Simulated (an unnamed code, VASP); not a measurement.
# Cross-check of In2O3 between VASP and the unnamed code, part 2 of 2

Wanted: the spread between two codes on one cell, functional and k mesh. The cell is taken from a series of runs on this material, whose earlier steps may have relaxed, scaled, displaced or heated it; both programs get it as it stands.

VASP 6.6.1 and the unnamed code.

So far: Starting point; VASP: G0W0 gap, HSE06.

## Step 3: unnamed code: G0W0 gap, HSE06

Level of this step: the unnamed code beside VASP: G0W0 on Kohn-Sham DFT, plane waves, HSE06 (unnamed code).

The unnamed code runs on its default PAW (the set named soft_2) files.

The same cell, functional and mesh now go to the unnamed code, which takes its cutoff from its data sets.

Input file input.yaml:

```yaml
crystal:
  lattice:
    - [2.7435, 1.5839604635, 4.8366666667]
    - [-2.7435, 1.5839604635, 4.8366666667]
    - [0.0, -3.167920927, 4.8366666667]
  atoms:
    - { symbol: In, position: [0.35731, 0.35731, 0.35731] }
    - { symbol: In, position: [0.14269, 0.14269, 0.14269] }
    - { symbol: In, position: [0.64269, 0.64269, 0.64269] }
    - { symbol: In, position: [0.85731, 0.85731, 0.85731] }
    - { symbol: O, position: [0.548, 0.952, 0.25] }
    - { symbol: O, position: [0.25, 0.548, 0.952] }
    - { symbol: O, position: [0.952, 0.25, 0.548] }
    - { symbol: O, position: [0.452, 0.048, 0.75] }
    - { symbol: O, position: [0.75, 0.452, 0.048] }
    - { symbol: O, position: [0.048, 0.75, 0.452] }
kpoints:
  mp_grid: { grid: [4, 4, 4] }
hamiltonian:
  xc: hse06
scf:
  occupations: { method: fixed }
gw:
  n_empty_bands: 691
  ecut_chi: 180.0
  qp_bands: [v3, c3]
  qp_kpoints: band_edges
  screening: { model: contour_deformation }
```

The run is started by

```bash
$ dft run input.yaml --threads 3 --pin off --max-ram 64512MiB --backend cuda --devices 1 --max-vram 24GiB --events-out ev --progress --plain --runs-dir out
```

Numbers of over 12 decimals in the logs are rounded to 6 here.

Output:

```text
GPUs: using 1 of 1 available (devices: 1).
Engine: dft, x86_64-unknown-linux-gnu
Pseudopotentials: kind: paw
Pseudopotential: In, paw, valence charge 13, recommended cutoff 420 eV (normal), In.paw
Pseudopotential: O, paw, valence charge 6, recommended cutoff 420 eV (normal), O.paw
Functional definition: HSE06
  parameter a = 0.25
  parameter omega = 0.11/bohr
  exchange = pbe_x - a*pbe_x_sr(omega) + a*exact_x_sr(omega)
  correlation = pbe_c
davidson cushion auto → on  (no smearing: the cushion is to keep the highest requested band from converging to the state above it; pin scf.eigensolver.cushion to override)
device memory: the entry about to start is reckoned to put 2.9 GiB on a device that reports 73.6 GiB free (of which the cap on the GPU budget leaves the run 24.0 GiB)
GPU FFT provider: cuFFT
GPU libraries: cuBLAS 13.8.2, cuFFT 12.4.0, cuSOLVER 12.3.4
Crystal: 10 atoms, lattice volume = 126.109 Å³
Basis set: ecut = 420 eV, 2453 PW (Γ)
Bands: 54, of which v1, the nominal top of the filled ones, is band 44 counted from 1 (43 counted from 0)
Symmetry: 12 space group operations
Space group: R-3c (ITA 167), of the structure as read, at distance tolerance 5.0e-5 Å
k-points: 13 of 64
Non-local potential: In, projectors of the file, l = 0: 2, l = 1: 2, l = 2: 2, l = 3: 2
Non-local potential: O, projectors of the file, l = 0: 2, l = 1: 2, l = 2: 1
PAW form: soft (Blöchl's): semilocal exchange-correlation on the pseudo side does not see the compensation charge
PAW frozen core: In, regenerated for the run's functional, and the local potential with it (the file was generated under x = pbe(κ = 0.804, μ = 0.219515), c = pbe(β = 0.066725))
PAW frozen core: O, regenerated for the run's functional, and the local potential with it (the file was generated under x = pbe(κ = 0.804, μ = 0.219515), c = pbe(β = 0.066725))
PAW one-centre angular grid: In, 590 points (default); XC on 64 Gauss nodes
PAW one-centre angular grid: O, 110 points (default); XC on 96 Gauss nodes
Initial density: superposition of atomic densities (neutral atoms: chi_scale 0, normalization atom), corrected by the library's trained network
Initial wavefunctions: pseudopotential atomic-orbital guess
GPU buffer pool allocated for 64000 grid points (all kernels)
GPU transforms: local potential and band sums: pruned to the plane-wave sphere, on 40×40×40
Functional: x = pbe(κ = 0.804, μ = 0.219515), c = pbe(β = 0.066725), warm-up for x = pbe(κ = 0.804, μ = 0.219515) + 0.25 (exact − pbe) at short range (hse, ω = 0.207870 Å⁻¹), c = pbe(β = 0.066725); HSE06 as pw.x's `hse` composes it (authors' and Libxc's form: `xc: wpbeh`)
SCF iter   1: F=—  HF=-25796.310209 eV  |F-HF|=—  |Δ(HF+E_count)|=         —  Δρ=1.46e-3  dr2=1.48e-3  ethr=1.77e-3  ⟨swp⟩=8.1  Hψ=3260  notcnv=0
preconditioner: auto → none  [insulator: Δε(μ)=1.301 eV  Ē_g=16.412 eV  n_scr=32 (ndim 8)  ℏωp=31.0 eV  f_vac=0.019]
iter 2 solved again at ethr=1.51e-7 eV; its pass at ethr=1.68e-6 eV (dr2=1.33e-4 eV) is discarded
SCF iter   2: F=-25796.315897 eV  HF=-25796.315597 eV  |F-HF|=3.00e-4  |Δ(HF+E_count)|=   5.39e-3  Δρ=5.53e-4  dr2=1.34e-4  ethr=1.51e-7  ⟨swp⟩=4.0  Hψ=4883  notcnv=0  defer=1
SCF 1 stopped early in 2 iterations: F = -25796.315897 eV  dr2 = 1.34e-4
  greatest PAW one-centre occupation: 0.989 electrons in one spin orbital (limit 2), on the In atom at site 3 (counted from 0), in its partial waves of l = 2
device memory: the entry about to start is reckoned to put 3.4 GiB (of the 3.5 GiB reckoned in all, the device holds 0.1 GiB already) on a device that reports 74.2 GiB free (of which the cap on the GPU budget leaves the run 24.0 GiB)
GPU FFT provider: cuFFT
GPU libraries: cuBLAS 13.8.2, cuFFT 12.4.0, cuSOLVER 12.3.4
Initial density: handed on by an earlier stage of this run
Initial wavefunctions: those handed on with the density
GPU buffer pool allocated for 64000 grid points (all kernels)
GPU transforms: local potential and band sums: pruned to the plane-wave sphere, on 40×40×40
Functional: x = pbe(κ = 0.804, μ = 0.219515) + 0.25 (exact − pbe) at short range (hse, ω = 0.207870 Å⁻¹), c = pbe(β = 0.066725); HSE06 as pw.x's `hse` composes it (authors' and Libxc's form: `xc: wpbeh`)
Exchange kernel: α = 0.2500, screened, ω = 0.2079 Å⁻¹, Wigner–Seitz truncation, v(0) = 1046.1784 eV·Å³, q-mesh 4×4×4, nearest image of the exchange supercell L = 21.95 Å, pair-density grid 24×24×24, without the augmentation charges, whose exchange is taken in its separable form by FFT convolution over the k-point mesh (sized by the pseudopotential files, 32×32×36 at the most), smooth part of the exact exchange by density-matrix convolution in up to 3.39 GiB of GPU memory as planned if the GPU has room (build and FFT work areas not counted)
Frozen-core exchange: fock
[...]
k-point 1: bands = [... 40 lower, 7.4294, 7.4837, 7.6565, 7.8277, 12.2129, 15.7295, 15.7731, 16.4553, ... 1 higher]
  k-point 2: bands = [... 40 lower, 7.1069, 7.1069, 7.7717, 7.7717, 14.5398, 14.5398, 15.5841, 15.5841, ... 1 higher]
  k-point 12: bands = [... 40 lower, 7.6617, 7.6617, 7.6617, 7.6617, 13.9126, 13.9126, 17.0826, 17.0826, ... 1 higher]
  guard bands above this table: 5 of the run's 54 bands. The solve was not asked for them (output.publish_guard_bands: true or output.eigenvalues: true publishes all)
--- G₀W₀: contour deformation, 6 samples at zero and on the imaginary axis and 3 off it, 64 q-points, 691 empty bands' worth ---
  eigenvalues of the whole cell's RPA ε∞ on this k-mesh (on a slab, of 1 + 4πα/V) = 3.5554, 3.7194, 3.7194; static W/v taken at q = 0 is 0.272760
  bands read: the sum over 735 bands ends inside a degenerate multiplet in 4 slots, whose members it reads at an even weight; the widest, k=12: bands 733 to 736 (counted from 1) at 3/4 each
  gw.qp_kpoints: band_edges: 13 of 13 stored k-points solved, in 1 pass; an edge of the gap read off the rows below is read off those points alone
    ik  band        ε_KS         Σx   Σc(E_QP)       V_xc       Z   E_QP_lin       E_QP  E_QP is
     0    42      7.5755   -26.6410     3.9645   -22.5387  0.7815     7.4375     7.4378  root
     0    43      7.8442   -27.5413     3.7941   -23.5983  0.7866     7.6952     7.6955  root
     0    44      7.8442   -27.5413     3.7941   -23.5983  0.7866     7.6952     7.6955  root
     0    45     10.6683   -11.6056    -3.4710   -15.4021  0.8501    10.9943    10.9938  root
     0    46     15.1672    -8.5489    -4.2182   -13.1114  0.8459    15.5123    15.5114  root
     0    47     16.0488   -12.2209    -4.5387   -17.3266  0.8296    16.6185    16.6158  root
     1    42      7.4837   -26.9521     3.8046   -22.9835  0.7851     7.3195     7.3198  root
     1    43      7.6565   -26.7414     4.0287   -22.5819  0.7806     7.5254     7.5257  root
     1    44      7.8277   -26.9404     4.0259   -22.7940  0.7810     7.7071     7.7073  root
     1    45     12.2129   -13.0501    -3.2966   -16.8138  0.8362    12.6812    12.6799  root
     1    46     15.7295   -11.6693    -4.4391   -16.6300  0.8340    16.2532    16.2511  root
     1    47     15.7731   -10.5085    -4.3091   -15.2918  0.8317    16.2491    16.2472  root
     2    42      7.1069   -26.4027     3.8335   -22.4012  0.7824     6.9386     6.9389  root
     2    43      7.7717   -26.9558     4.0116   -22.8153  0.7814     7.6427     7.6429  root
     2    44      7.7717   -26.9558     4.0116   -22.8153  0.7814     7.6427     7.6429  root
     2    45     14.5398   -12.8051    -3.8627   -17.2279  0.8250    15.1024    15.0998  root
     2    46     14.5398   -12.8051    -3.8627   -17.2279  0.8250    15.1024    15.0998  root
     2    47     15.5841   -10.7721    -4.3532   -15.5831  0.8369    16.0436    16.0419  root
     3    42      7.5616   -26.9935     3.8804   -22.9549  0.7840     7.4032     7.4035  root
     3    43      7.5634   -26.5422     4.0815   -22.3241  0.7792     7.4266     7.4269  root
     3    44      7.8161   -27.3298     3.8316   -23.3627  0.7853     7.6804     7.6807  root
     3    45     12.5422   -13.2109    -3.3226   -17.0211  0.8340    13.0312    13.0298  root
     3    46     15.7856   -10.4669    -4.2813   -15.2199  0.8312    16.2593    16.2574  root
     3    47     15.8093   -11.8120    -4.4531   -16.7973  0.8322    16.3438    16.3415  root
[...]
11    46     15.2454   -12.6018    -4.1362   -17.2986  0.8250    15.8087    15.8059  root
    11    47     15.6351   -11.7607    -4.1697   -16.4592  0.8240    16.1665    16.1639  root
    12    42      7.6617   -26.9579     3.9217   -22.8967  0.7827     7.5220     7.5223  root
    12    43      7.6617   -26.9579     3.9217   -22.8967  0.7827     7.5220     7.5223  root
    12    44      7.6617   -26.9579     3.9217   -22.8967  0.7827     7.5220     7.5223  root
    12    45     13.9126   -12.2544    -3.7097   -16.4664  0.8315    14.4167    14.4149  root
    12    46     13.9126   -12.2544    -3.7097   -16.4664  0.8315    14.4167    14.4149  root
    12    47     17.0826   -12.6285    -4.7806   -18.0224  0.8160    17.6999    17.6960  root
```

It took 2.1 min on 1 × NVIDIA H100 80GB HBM3 (shared by up to 3 runs) with 3 threads of AMD EPYC 7R13 (Zen 3), shared host; peak memory 3.2 GiB.

## Step 4: Side by side

Known differences besides the potentials themselves: exact exchange at q = 0 is treated differently, which shows on coarse meshes; VASP keeps PBE cores, the unnamed code makes them for the functional; fixed occupations in the unnamed code, narrow Gaussian smearing in VASP; the cutoff is 420 eV in the unnamed code and 440 eV in VASP; the unnamed code integrates over frequency by contour deformation, VASP on a grid of NOMEGA points; the unnamed code's G0W0 levels solve the quasiparticle equation, VASP's are linearised. Total energies have different zeros and are not compared.

The two programs side by side:

```csv
quantity,unnamed code,VASP,difference
G0W0 gap on the mesh (eV),3.29,3.26,+0.02
Kohn-Sham gap under it (eV),2.82,2.84,-0.02
```

## Step 5: Outcome

```yaml
difference_in_g0w0_gap_on_the_mesh_g0w0_gap_hse06: 0.024 eV
```

What this shows: The difference in G0W0 gap on the mesh is 0.024 eV (G0W0 gap, HSE06). Such differences can come from data sets, numerical settings and the points named under the comparisons, not from the functional's error against experiment.

[Lines on the potential files, build, host, timing and source positions are cut from VASP's logs without a mark.]

[Logs are printed without paths, hosts, clocks, repeated set-up lines and the standing remarks that a program may print on its own settings, such as how far it seeks lower states.]

[Hosts, paths, dates, database ids (printed as entryN), source tags and the programs' standing remarks are cut or masked in the printed files.]

[VASP runs that did not converge can be left out without a line of their own.]
